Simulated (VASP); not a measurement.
# ZnSe (Stilleite) (F-43m) in VASP: further runs

The runs below take ZnSe (Stilleite) through single point, with PBEsol, PBE.

Program: VASP 6.6.1. These are calculated values, not measurements. Logs are shortened: lines on timing, memory, paths and dates and some standing lists are left out, and cuts for length are marked.

**Measured values to compare with.**

“Alloy Disordering Effects on the Thermal Conductivity and Energy Gap Temperature Dependence of Cd1−xZnxSe Ternary Crystals Grown by the Bridgman Method”, 2023, pmc:10253836 reports, for a bulk crystal of ZnSe at 300 K: band gap 2.695 ± 0.003 eV (an exciton energy, a little under the gap).

The runs below are set against these values where they give the same quantity.

### 1 The cell of the first run

Symmetry: F-43m, No. 216, cubic system. The conventional cell has a = 5.668 Å, b = 5.668 Å, c = 5.668 Å, α = 90.00°, β = 90.00°, γ = 90.00°. Se (site symmetry -43m) has 4 Zn at 2.45 Å within 3.2 Å. Within 3.2 Å of Zn (site symmetry -43m) lie 4 Se at 2.45 Å.

### 2 Single point, PBEsol

Contents of INCAR:

```
SYSTEM = ZnSe
PREC = Accurate
ENCUT = 520
EDIFF = 1E-7
ISMEAR = -1
SIGMA = 0.1
LREAL = .False.
LASPH = .True.
NELM = 60
ALGO = Normal
ISIF = 2
LWAVE = .False.
LCHARG = .False.
GGA = PS
NBANDS = 16
```

Contents of KPOINTS:

```
Automatic mesh
0
Gamma
  7 7 7
  0 0 0
```

Contents of POSCAR:

```
ZnSe
1.0
    0.0000000000      2.8338000000      2.8338000000
    2.8338000000      0.0000000000      2.8338000000
    2.8338000000      2.8338000000      0.0000000000
Se Zn
1 1
Direct
    0.7500000000      0.7500000000      0.7500000000
    0.0000000000      0.0000000000      0.0000000000
```

Potentials or basis: VASP PAW PBE potentials, release 64 (Se, Zn).

Started as:

```console
$ cat potpaw_PBE.64/Se/POTCAR potpaw_PBE.64/Zn/POTCAR > POTCAR
$ mpirun -np 1 vasp_std > vasp.out
```

OUTCAR:

```text
SYSTEM = ZnSe
   PREC = Accurate
   ENCUT = 520
   EDIFF = 1E-7
   ISMEAR = -1
   LREAL = .False.
   LASPH = .True.
   NELM = 60
   ISIF = 2
   GGA = PS

 ion  position               nearest neighbor table
   1  0.750  0.750  0.750-   2 2.45   2 2.45   2 2.45   2 2.45
   2  0.000  0.000  0.000-   1 2.45   1 2.45   1 2.45   1 2.45

  LATTYP: Found a face centered cubic cell.
 ALAT       =     5.6676000000

  Lattice vectors:

 A1 = (   0.0000000000,   2.8338000000,   2.8338000000)
 A2 = (   2.8338000000,   0.0000000000,   2.8338000000)
 A3 = (   2.8338000000,   2.8338000000,   0.0000000000)

Analysis of symmetry for initial positions (statically):
=====================================================================
 Subroutine PRICEL returns:
 Original cell was already a primitive cell.

 Routine SETGRP: Setting up the symmetry group for a
 face centered cubic supercell.

 Subroutine GETGRP returns: Found 24 space group operations
 (whereof 24 operations were pure point group operations)
 out of a pool of 48 trial point group operations.

The static configuration has the point symmetry T_d .

Analysis of symmetry for dynamics (positions and initial velocities):
=====================================================================
 Subroutine PRICEL returns:
 Original cell was already a primitive cell.

 Routine SETGRP: Setting up the symmetry group for a
 face centered cubic supercell.

 Subroutine GETGRP returns: Found 24 space group operations
 (whereof 24 operations were pure point group operations)
 out of a pool of 48 trial point group operations.

The dynamic configuration has the point symmetry T_d .

 Subroutine INISYM returns: Found 24 space group operations
 (whereof 24 operations are pure point group operations),
 and found     1 'primitive' translations

----------------------------------------------------------------------------------------

                                     Primitive cell

  volume of cell :      45.5132

  direct lattice vectors                    reciprocal lattice vectors
     0.000000000  2.833800000  2.833800000    -0.176441527  0.176441527  0.176441527
     2.833800000  0.000000000  2.833800000     0.176441527 -0.176441527  0.176441527
     2.833800000  2.833800000  0.000000000     0.176441527  0.176441527 -0.176441527
[... 74 lines left out ...]
   LNONCOLLINEAR =      F non collinear calculations
   LSORBIT =      F    spin-orbit coupling
   LASPH  =      T    aspherical Exc in radial PAW
   ENCUT  =  520.0 eV  38.22 Ry    6.18 a.u.   7.45  7.45  7.45*2*pi/ulx,y,z
   NELM   =     60;   NELMIN=  2; NELMDL= -5     # of ELM steps
   EDIFF  = 0.1E-06   stopping-criterion for ELM
   LREAL  =      F    real-space projection
   EDIFFG = 0.1E-05   stopping-criterion for IOM
   NSW    =      0    number of steps for IOM
   IBRION =     -1    ionic relax: 0-MD 1-quasi-New 2-CG
   NFREE  =      0    steps in history (QN), initial steepest desc. (CG)
   ISIF   =      2    stress and relaxation
   ISYM   =      2    0-nonsym 1-usesym 2-fastsym
   POTIM  = 0.5000    time-step for ionic-motion
   TEBEG  =    0.0;   TEEND  =   0.0 temperature during run
   PSTRESS=    0.0 pullay stress
   NELECT =      18.0000    total number of electrons
   NUPDOWN=      -1.0000    fix difference up-down
   EMIN   =  10.00;   EMAX   =-10.00  energy-range for DOS
   EFERMI =   0.00;   METHOD = LEGACY
   ISMEAR =    -1;   SIGMA  =   0.10  broadening in eV -4-tet -1-fermi 0-gaus
   EFERMI_NEDOS =   21; number of points for ismear=-14 and -15
   IALGO  =     38    algorithm
   IMIX   =      4    mixing-type and parameters
     AMIX     =   0.40;   BMIX     =  1.00
     AMIX_MAG =   1.60;   BMIX_MAG =  1.00
  volume/ion in A,a.u.               =      22.76       153.57
  Fermi-wavevector in a.u.,A,eV,Ry     =   1.201673  2.270834 19.647073  1.444019
  Thomas-Fermi vector in A             =   2.337476
   LORBIT       =      0    0 simple, 1 ext, 2 COOP (PROOUT), +10 PAW based schemes
   GGA     = PS    functional components
   LHFCALC =     F    Hartree Fock is set to
   AEXX    =    0.0000 exact exchange contribution
   IVDW    =     0    specifies the selected vdW correction
   LEPSILON=     F    determine dielectric tensor
   LRPA    =     F    only Hartree local field effects (RPA)
 non-spin polarized calculation
  energy-cutoff  :      520.00
  volume of cell :       45.51
 maximum number of plane-waves:      1243
 NGX is ok and might be reduce to    30
   NGX = 15   NGY = 15   NGZ = 15

 number of electron      18.0000012 magnetization

 Free energy of the ion-electron system (eV)
  ---------------------------------------------------
  ext. energy  EPLUGINS =         0.00000000
  ---------------------------------------------------
  free energy    TOTEN  =        -6.77013383 eV

  energy without entropy =       -6.77007202  energy(sigma->0) =       -6.77010293

 E-fermi :   2.1657     XC(G=0):  -9.5256

 val. band max:        1.4893152230   @ k =   0.0000   0.0000   0.0000
 cond. band min:       2.6595701200   @ k =   0.0000   0.0000   0.0000
 fundamental gap:      1.1702548970
 Fermi energy:         2.1657004335

 k-point     1 :       0.0000    0.0000    0.0000
  band No.  band energies     occupation
      1     -11.7965      2.00000
      2      -5.0676      2.00000
      3      -5.0676      2.00000
      4      -5.0676      2.00000
      5      -4.6961      2.00000
      6      -4.6961      2.00000
[... 357 lines left out ...]
      3      -4.8716      2.00000
      4      -4.7413      2.00000
      5      -4.7049      2.00000
      6      -4.4172      2.00000
[... 8 lines left out ...]
     15      14.0574      0.00000
     16      16.2666      0.00000

------------------------ aborting loop because EDIFF is reached ----------------------------------------

  FORCE on cell =-STRESS in cart. coord.  units (eV):
  Direction    XX          YY          ZZ          XY          YZ          ZX
  --------------------------------------------------------------------------------------
  -------------------------------------------------------------------------------------
  Total       -0.2463851     -0.2463851     -0.2463851      0.0000000     -0.0000000      0.0000000
  in kB       -8.6733599     -8.6733599     -8.6733599      0.0000000     -0.0000000      0.0000000
  external PRESSURE =      -8.6733599 kB  Pullay stress =       0.0000000 kB

 VOLUME and BASIS-vectors are now :
 -----------------------------------------------------------------------------
  energy-cutoff  :      520.00
  volume of cell :       45.51
      direct lattice vectors                 reciprocal lattice vectors
     0.000000000  2.833800000  2.833800000    -0.176441527  0.176441527  0.176441527
     2.833800000  0.000000000  2.833800000     0.176441527 -0.176441527  0.176441527
     2.833800000  2.833800000  0.000000000     0.176441527  0.176441527 -0.176441527

 POSITION                                       TOTAL-FORCE (eV/Angst)
 -----------------------------------------------------------------------------------
      4.25070      4.25070      4.25070         0.000000      0.000000      0.000000
      0.00000      0.00000      0.00000        -0.000000     -0.000000     -0.000000
 -----------------------------------------------------------------------------------
    total drift:                               -0.000000     -0.000000      0.000000

  FREE ENERGIE OF THE ION-ELECTRON SYSTEM (eV)
  ---------------------------------------------------
  free  energy   TOTEN  =        -6.7701338323 eV

  energy  without entropy=       -6.7700720227  energy(sigma->0) =       -6.77010293
```

OSZICAR:

```text
N       E                     dE             d eps       ncg     rms          rms(c)
DAV:   1     0.880870088959E+02    0.88087E+02   -0.89046E+03   640   0.127E+03
DAV:   2    -0.154890171932E+01   -0.89636E+02   -0.84168E+02   728   0.251E+02
DAV:   3    -0.702944126252E+01   -0.54805E+01   -0.54581E+01   760   0.610E+01
DAV:   4    -0.707464227750E+01   -0.45201E-01   -0.45198E-01   784   0.603E+00
DAV:   5    -0.707485531361E+01   -0.21304E-03   -0.21304E-03   792   0.370E-01    0.466E+00
DAV:   6    -0.679202002780E+01    0.28284E+00   -0.62645E-01   856   0.271E+01    0.364E+00
DAV:   7    -0.677287645692E+01    0.19144E-01   -0.16318E-01   720   0.378E+00    0.158E+00
DAV:   8    -0.677027782580E+01    0.25986E-02   -0.39267E-03   872   0.657E-01    0.423E-01
DAV:   9    -0.677008628057E+01    0.19155E-03   -0.84151E-04   744   0.291E-01    0.652E-02
DAV:  10    -0.677014570216E+01   -0.59422E-04   -0.20301E-04   848   0.167E-01    0.222E-02
DAV:  11    -0.677013337987E+01    0.12322E-04   -0.36148E-05   864   0.827E-02    0.397E-03
DAV:  12    -0.677013372300E+01   -0.34313E-06   -0.56670E-06   760   0.160E-02    0.215E-03
DAV:  13    -0.677013383391E+01   -0.11091E-06   -0.19818E-07   784   0.327E-03    0.814E-04
DAV:  14    -0.677013383229E+01    0.16116E-08   -0.18199E-08   624   0.104E-03
   1 F= -.67701338E+01 E0= -.67701029E+01  d E =-.618096E-04
```

Run time: 18 s. Hardware: 1 thread of AMD EPYC 7R43 (Zen 3), shared host; peak memory 0.14 GiB.

What came out:

| Quantity | Value |
| --- | --- |
| Free energy | -6.7701 eV |
| Pressure | -0.9 GPa |
| Band gap on the k mesh | 1.17 eV, direct |

Levels at points of the mesh, in eV from the valence-band top:
```
           k point  band 6  band 7  band 8  band 9  band 10  band 11  band 12  band 13
(0.00, 0.00, 0.00)   -6.19    0.00    0.00    0.00     1.17     5.73     5.73     5.73
```

Caveat: the PAW data sets were made with another functional, which shifts forces and pressure a little.

### 3 Single point, PBE, non-collinear spin, zero start, spin-orbit coupling

Contents of INCAR:

```
PREC = Accurate
ENCUT = 520
EDIFF = 1E-6
ISMEAR = 0
SIGMA = 0.05
LREAL = False
LASPH = True
NELM = 150
ALGO = Normal
ISIF = 2
LWAVE = False
LCHARG = False
LNONCOLLINEAR = True
MAGMOM = 0 0 0 0 0 0
LORBIT = 11
LSORBIT = True
GGA_COMPAT = False
LORBMOM = True
GGA = PE
NBANDS = 30
```

Contents of KPOINTS:

```
Automatic mesh
0
Gamma
  7 7 7
```

POSCAR is that of step 2.

Potentials or basis: VASP PAW PBE potentials, release 64 (Se, Zn).

Started as:

```console
$ cat potpaw_PBE.64/Se/POTCAR potpaw_PBE.64/Zn/POTCAR > POTCAR
$ mpirun -np 1 vasp_ncl > vasp.out
```

It took 2.1 min on 1 thread of AMD EPYC 7R43 (Zen 3), shared host; peak memory 0.27 GiB.

Results (log left out):

```yaml
Free_energy: -6.0414 eV
Pressure: 2.4 GPa
Net_moment: 0.00 μB per cell
Valence_electrons_inside_the_program's_atomic_spheres: Se 3.90; Zn 10.77
```

Moments on the atoms (μB; x, y, z):
```
Se  0.00 0.00 0.00
Zn  0.00 0.00 0.00
```

### 4 Comparison with measurements

Step 2. Measured gap of ZnSe: 2.695 eV (an exciton energy, a little under the gap; 300 K; “Alloy Disordering Effects on the Thermal Conductivity and Energy Gap Temperature Dependence of Cd1−xZnxSe Ternary Crystals Grown by the Bridgman Method”, 2023, pmc:10253836). This calculation gives 1.17 eV (-1.52 eV). So large a miss can be the level of theory's own, or it may mean another phase, state or a wrong row. Spin-orbit coupling on Se is left out. The value is that of PBEsol, without temperature or zero-point motion. Semilocal functionals fall short of measured gaps as a rule.
